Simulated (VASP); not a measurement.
A run of VASP 6.6.1:

File INCAR:

```
SYSTEM = CuTe
PREC = Accurate ; ENCUT = 600
EDIFF = 1E-6 ; ISMEAR = 0
SIGMA = 0.03 ; LREAL = .FALSE.
LASPH = .TRUE. ; NELM = 80
ALGO = Normal ; ISIF = 3
LWAVE = .FALSE. ; LCHARG = .FALSE.
GGA = PE ; IVDW = 12
IBRION = 2 ; NSW = 90
EDIFFG = -0.01 ; LATTICE_CONSTRAINTS = .TRUE. .TRUE. .FALSE.
KPAR = 2
```

KPOINTS

```
regular mesh
0
G
  10 8 1
  0 0 0
```

POSCAR

```
CuTe
1.0
    3.1550000000      0.0000000000      0.0000000000
    0.0000000000      4.0920000000      0.0000000000
    0.0000000000      0.0000000000     21.8772744000
Te Cu
2 2
Direct
    0.0000000000      0.0000000000      0.4113858000
    0.5000000000      0.5000000000      0.5886142000
    0.0000000000      0.5000000000      0.4849607000
    0.5000000000      0.0000000000      0.5150393000
```

Potentials or basis: VASP PAW PBE potentials, release 64 (Te, Cu).

The run is started by

```sh
$ cat potpaw_PBE.64/Te/POTCAR potpaw_PBE.64/Cu/POTCAR > POTCAR
$ mpirun -np 2 vasp_std > vasp.out
```

Hardware: 2 MPI ranks on AMD EPYC 9R45 96-Core Processor (Zen 5) (shared host).

Problem. Estimate the wall time of this run.

Solution. Wall time 17 min on 2 MPI ranks on AMD EPYC 9R45 96-Core Processor (Zen 5), with other jobs on the host, peak memory 0.61 GiB a rank. Counts: scf iterations 172, k points 30, ion steps 23.
